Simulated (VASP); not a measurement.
# HfS2 in VASP: single point with PBE

Aim: the single point of HfS2 with PBE.

Everything below comes from runs of VASP 6.6.1. Logs are shortened: lines on timing, memory, paths and dates and some standing lists are left out, and cuts for length are marked.

### Step 1. The cell of the first run

The cell holds a slab with vacuum, 3 atoms: a = 3.623 Å, b = 3.623 Å, c = 29.000 Å, α = 90.00°, β = 90.00°, γ = 120.00°.

### Step 2. Single point, PBE

Input file INCAR:

```
PREC = Accurate ; ENCUT = 400
EDIFF = 1E-6 ; ISMEAR = 0
SIGMA = 0.01 ; LREAL = F
LASPH = T ; NELM = 120
ALGO = Normal ; ISIF = 2
LWAVE = F ; LCHARG = F
LDIPOL = T ; IDIPOL = 3
DIPOL = 0.5 0.5 0.500 ; GGA = PE
NBANDS = 18 ; GGA_COMPAT = F
NELMDL = -8 ; LUSENCCL = F
```

Input file KPOINTS:

```
Automatic mesh
0
Gamma
  6 6 1
```

Input file POSCAR:

```
HfS2
1.0
    3.6230536076      0.0000000000      0.0000000000
   -1.8115268038      3.1376564635      0.0000000000
    0.0000000000      0.0000000000     29.0000000000
S Hf
2 1
Direct
    0.3333333333      0.6666666667      0.4498966028
    0.6666666667      0.3333333333      0.5501033972
    0.0000000000      0.0000000000      0.5000000000
```

Potentials or basis: VASP PAW PBE potentials, release 64 (S, Hf_pv).

Started as:

```bash
> cat potpaw_PBE.64/S/POTCAR potpaw_PBE.64/Hf_pv/POTCAR > POTCAR
> mpirun -np 1 vasp_std > vasp.out
```

OUTCAR:

```text
PREC = Accurate
   ENCUT = 400
   EDIFF = 1E-6
   ISMEAR = 0
   LREAL = F
   LASPH = T
   NELM = 120
   ISIF = 2
   GGA = PE
   NELMDL = -8

 ion  position               nearest neighbor table
   1  0.333  0.667  0.450-   3 2.55   3 2.55   3 2.55
   2  0.667  0.333  0.550-   3 2.55   3 2.55   3 2.55
   3  0.000  0.000  0.500-   1 2.55   2 2.55   2 2.55   1 2.55   2 2.55   1 2.55

  LATTYP: Found a hexagonal cell.
 ALAT       =     3.6230536076
 C/A-ratio  =     8.0042977943

  Lattice vectors:

 A1 = (   3.6230536076,   0.0000000000,   0.0000000000)
 A2 = (  -1.8115268038,   3.1376564635,   0.0000000000)
 A3 = (   0.0000000000,   0.0000000000,  29.0000000000)

Analysis of symmetry for initial positions (statically):
=====================================================================
 Subroutine PRICEL returns:
 Original cell was already a primitive cell.

 Routine SETGRP: Setting up the symmetry group for a
 hexagonal supercell.

 Subroutine GETGRP returns: Found 12 space group operations
 (whereof 12 operations were pure point group operations)
 out of a pool of 24 trial point group operations.

The static configuration has the point symmetry D_3d.

Analysis of symmetry for dynamics (positions and initial velocities):
=====================================================================
 Subroutine PRICEL returns:
 Original cell was already a primitive cell.

 Routine SETGRP: Setting up the symmetry group for a
 hexagonal supercell.

 Subroutine GETGRP returns: Found 12 space group operations
 (whereof 12 operations were pure point group operations)
 out of a pool of 24 trial point group operations.

The dynamic configuration has the point symmetry D_3d.

 Subroutine INISYM returns: Found 12 space group operations
 (whereof 12 operations are pure point group operations),
 and found     1 'primitive' translations

----------------------------------------------------------------------------------------

                                     Primitive cell

  volume of cell :     329.6690

  direct lattice vectors                    reciprocal lattice vectors
     3.623053608  0.000000000  0.000000000     0.276010269  0.159354603 -0.000000000
    -1.811526804  3.137656463  0.000000000     0.000000000  0.318709206  0.000000000
     0.000000000  0.000000000 29.000000000     0.000000000 -0.000000000  0.034482759

  length of vectors
     3.623053608  3.623053608 29.000000000     0.318709206  0.318709206  0.034482759

  position of ions in fractional coordinates (direct lattice)
     0.333333333  0.666666667  0.449896603
     0.666666667  0.333333333  0.550103397
     0.000000000  0.000000000  0.500000000

  ion indices of the primitive-cell ions
   primitive index   ion index
                 1           1
                 2           2
                 3           3

----------------------------------------------------------------------------------------

 KPOINTS: Automatic mesh

Automatic generation of k-mesh.
 Grid dimensions read from file:
 generate k-points for:    6    6    1

 Generating k-lattice:

  Cartesian coordinates                     Fractional coordinates (reciprocal lattice)
     0.046001711  0.026559100 -0.000000000     0.166666667  0.000000000  0.000000000
     0.000000000  0.053118201  0.000000000     0.000000000  0.166666667  0.000000000
     0.000000000 -0.000000000  0.034482759     0.000000000  0.000000000  1.000000000

  Length of vectors
     0.053118201  0.053118201  0.034482759

  Shift w.r.t. Gamma in fractional coordinates (k-lattice)
     0.000000000  0.000000000  0.000000000

 Subroutine IBZKPT returns following result:
 ===========================================

 Found      7 irreducible k-points:

 Following reciprocal coordinates:
            Coordinates               Weight
  0.000000  0.000000  0.000000      1.000000
  0.166667  0.000000  0.000000      6.000000
  0.333333  0.000000  0.000000      6.000000
  0.500000  0.000000  0.000000      3.000000
  0.166667  0.166667  0.000000      6.000000
  0.333333  0.166667  0.000000     12.000000
  0.333333  0.333333  0.000000      2.000000
   k-points           NKPTS =      7   k-points in BZ     NKDIM =      7   number of bands    NBANDS=     18
   number of dos      NEDOS =    301   number of ions     NIONS =      3
   total plane-waves  NPLWV = 110592
   dimension x,y,z NGX =    24 NGY =   24 NGZ =  192
   dimension x,y,z NGXF=    48 NGYF=   48 NGZF=  384
   ions per type =               2   1
   NGX,Y,Z   is equivalent  to a cutoff of  11.01, 11.01, 11.01 a.u.
   NGXF,Y,Z  is equivalent  to a cutoff of  22.03, 22.03, 22.01 a.u.
 SYSTEM =  unknown system
   PREC   = accura    normal or accurate (medium, high low for compatibility)
   ISTART =      0    job   : 0-new  1-cont  2-samecut
   ICHARG =      2    charge: 1-file 2-atom 10-const
   ISPIN  =      1    spin polarized calculation?
   LNONCOLLINEAR =      F non collinear calculations
   LSORBIT =      F    spin-orbit coupling
   LASPH  =      T    aspherical Exc in radial PAW
   ENCUT  =  400.0 eV  29.40 Ry    5.42 a.u.   5.91  5.91 47.29*2*pi/ulx,y,z
   NELM   =    120;   NELMIN=  2; NELMDL= -8     # of ELM steps
   EDIFF  = 0.1E-05   stopping-criterion for ELM
   LREAL  =      F    real-space projection
   EDIFFG = 0.1E-04   stopping-criterion for IOM
   NSW    =      0    number of steps for IOM
   IBRION =     -1    ionic relax: 0-MD 1-quasi-New 2-CG
   NFREE  =      0    steps in history (QN), initial steepest desc. (CG)
   ISIF   =      2    stress and relaxation
   ISYM   =      2    0-nonsym 1-usesym 2-fastsym
   POTIM  = 0.5000    time-step for ionic-motion
   TEBEG  =    0.0;   TEEND  =   0.0 temperature during run
   PSTRESS=    0.0 pullay stress
   NELECT =      22.0000    total number of electrons
   NUPDOWN=      -1.0000    fix difference up-down
   EMIN   =  10.00;   EMAX   =-10.00  energy-range for DOS
   EFERMI =   0.00;   METHOD = LEGACY
   ISMEAR =     0;   SIGMA  =   0.01  broadening in eV -4-tet -1-fermi 0-gaus
   EFERMI_NEDOS =   21; number of points for ismear=-14 and -15
   IALGO  =     38    algorithm
   IMIX   =      4    mixing-type and parameters
     AMIX     =   0.40;   BMIX     =  1.00
     AMIX_MAG =   1.60;   BMIX_MAG =  1.00
  volume/ion in A,a.u.               =     109.89       741.57
  Fermi-wavevector in a.u.,A,eV,Ry     =   0.664033  1.254840  5.999351  0.440940
  Thomas-Fermi vector in A             =   1.737596
   LORBIT       =      0    0 simple, 1 ext, 2 COOP (PROOUT), +10 PAW based schemes
   GGA     = PE    functional components
   LHFCALC =     F    Hartree Fock is set to
   AEXX    =    0.0000 exact exchange contribution
   IVDW    =     0    specifies the selected vdW correction
   LEPSILON=     F    determine dielectric tensor
   LRPA    =     F    only Hartree local field effects (RPA)
 non-spin polarized calculation
 Gauss-broadening in eV      SIGMA  =   0.01
  energy-cutoff  :      400.00
  volume of cell :      329.67
 maximum number of plane-waves:      6024
 NGX is ok and might be reduce to    24
   NGX = 11   NGY = 11   NGZ = 95

 dipolmoment           0.000000      0.000000     -0.000000 electrons x Angstroem

 number of electron      22.0000001 magnetization

 dipolmoment           0.000000      0.000000      0.000000 electrons x Angstroem

 Free energy of the ion-electron system (eV)
  ---------------------------------------------------
  ext. energy  EPLUGINS =         0.00000000
  ---------------------------------------------------
  free energy    TOTEN  =       -22.90901772 eV

  energy without entropy =      -22.90901772  energy(sigma->0) =      -22.90901772

 E-fermi :  -4.3503     XC(G=0):  -2.3024

 val. band max:       -4.4154759961   @ k =   0.0000   0.0000   0.0000
 cond. band min:      -3.1792868864   @ k =   0.5000   0.0000   0.0000
 fundamental gap:      1.2361891096
 Fermi energy:        -4.3502658769

 k-point     1 :       0.0000    0.0000    0.0000
  band No.  band energies     occupation
      1     -35.0848      2.00000
      2     -34.9701      2.00000
      3     -34.9701      2.00000
      4     -17.2504      2.00000
      5     -15.8620      2.00000
      6      -8.5123      2.00000
[... 10 lines left out ...]
     17       1.3012      0.00000
     18       1.5428      0.00000

 k-point     2 :       0.1667    0.0000    0.0000
  band No.  band energies     occupation
      1     -35.0754      2.00000
      2     -35.0194      2.00000
      3     -34.9812      2.00000
      4     -16.9429      2.00000
      5     -15.8786      2.00000
      6      -8.1827      2.00000
[... 10 lines left out ...]
     17       1.7270      0.00000
     18       2.1049      0.00000

 k-point     3 :       0.3333    0.0000    0.0000
  band No.  band energies     occupation
      1     -35.1167      2.00000
      2     -35.0558      2.00000
      3     -35.0034      2.00000
      4     -16.3032      2.00000
      5     -15.8533      2.00000
      6      -8.4291      2.00000
[... 10 lines left out ...]
     17       2.2779      0.00000
     18       3.1748      0.00000

 k-point     4 :       0.5000    0.0000    0.0000
  band No.  band energies     occupation
      1     -35.1643      2.00000
      2     -35.0463      2.00000
      3     -35.0144      2.00000
      4     -16.1244      2.00000
      5     -15.6310      2.00000
      6      -9.1649      2.00000
[... 10 lines left out ...]
     17       2.0125      0.00000
     18       3.0197      0.00000

 k-point     5 :       0.1667    0.1667    0.0000
  band No.  band energies     occupation
      1     -35.0830      2.00000
      2     -35.0612      2.00000
      3     -35.0072      2.00000
      4     -16.4421      2.00000
      5     -15.8968      2.00000
      6      -7.8614      2.00000
[... 10 lines left out ...]
     17       2.7156      0.00000
     18       2.9983      0.00000

 k-point     6 :       0.3333    0.1667    0.0000
  band No.  band energies     occupation
      1     -35.1391      2.00000
      2     -35.0471      2.00000
      3     -35.0395      2.00000
      4     -16.0098      2.00000
      5     -15.7634      2.00000
      6      -8.6721      2.00000
[... 10 lines left out ...]
     17       2.8569      0.00000
     18       3.3569      0.00000

 k-point     7 :       0.3333    0.3333    0.0000
  band No.  band energies     occupation
      1     -35.1045      2.00000
      2     -35.1045      2.00000
      3     -35.0419      2.00000
      4     -15.7876      2.00000
      5     -15.7876      2.00000
      6      -8.1477      2.00000
[... 10 lines left out ...]
     17       3.5359      0.00000
     18       4.7373      0.00000

------------------------ aborting loop because EDIFF is reached ----------------------------------------

 vacuum level on the upper side and lower side of the slab       (xc-potential included)        -0.006        -0.006

  FORCE on cell =-STRESS in cart. coord.  units (eV):
  Direction    XX          YY          ZZ          XY          YZ          ZX
  --------------------------------------------------------------------------------------
  -------------------------------------------------------------------------------------
  Total        0.4707536      0.4707536     -0.0154937      0.0000000      0.0000000     -0.0000000
  in kB        2.2878425      2.2878425     -0.0752988      0.0000000      0.0000000     -0.0000000
  external PRESSURE =       1.5001287 kB  Pullay stress =       0.0000000 kB

 VOLUME and BASIS-vectors are now :
 -----------------------------------------------------------------------------
  energy-cutoff  :      400.00
  volume of cell :      329.67
      direct lattice vectors                 reciprocal lattice vectors
     3.623053608  0.000000000  0.000000000     0.276010269  0.159354603 -0.000000000
    -1.811526804  3.137656463  0.000000000     0.000000000  0.318709206  0.000000000
     0.000000000  0.000000000 29.000000000     0.000000000 -0.000000000  0.034482759

 POSITION                                       TOTAL-FORCE (eV/Angst)
 -----------------------------------------------------------------------------------
     -0.00000      2.09177     13.04700        -0.000000      0.000000     -0.002743
      1.81153      1.04589     15.95300         0.000000      0.000000      0.002743
      0.00000      0.00000     14.50000         0.000000      0.000000      0.000000
 -----------------------------------------------------------------------------------
    total drift:                               -0.000000     -0.000000      0.000000

  FREE ENERGIE OF THE ION-ELECTRON SYSTEM (eV)
  ---------------------------------------------------
  free  energy   TOTEN  =       -22.9090177203 eV

  energy  without entropy=      -22.9090177203  energy(sigma->0) =      -22.90901772

 vacuum level on the upper side and lower side of the slab         1.926         1.926
```

Wall time 32 s (1 × NVIDIA H100 80GB with 1 thread of AMD EPYC 7R13 (Zen 3), shared host); peak memory 1.4 GiB.

What came out:

```
Free energy            : -22.9090 eV
Band gap on the k mesh : 1.24 eV (least direct gap 2.07 eV)
```

Forces in eV/Å, atoms in the order of the input:
```
S    0.000  0.000 -0.003
S    0.000  0.000  0.003
Hf   0.000  0.000  0.000
```

Caveat: spin-orbit coupling is left out, which moves the levels of the heavy elements.
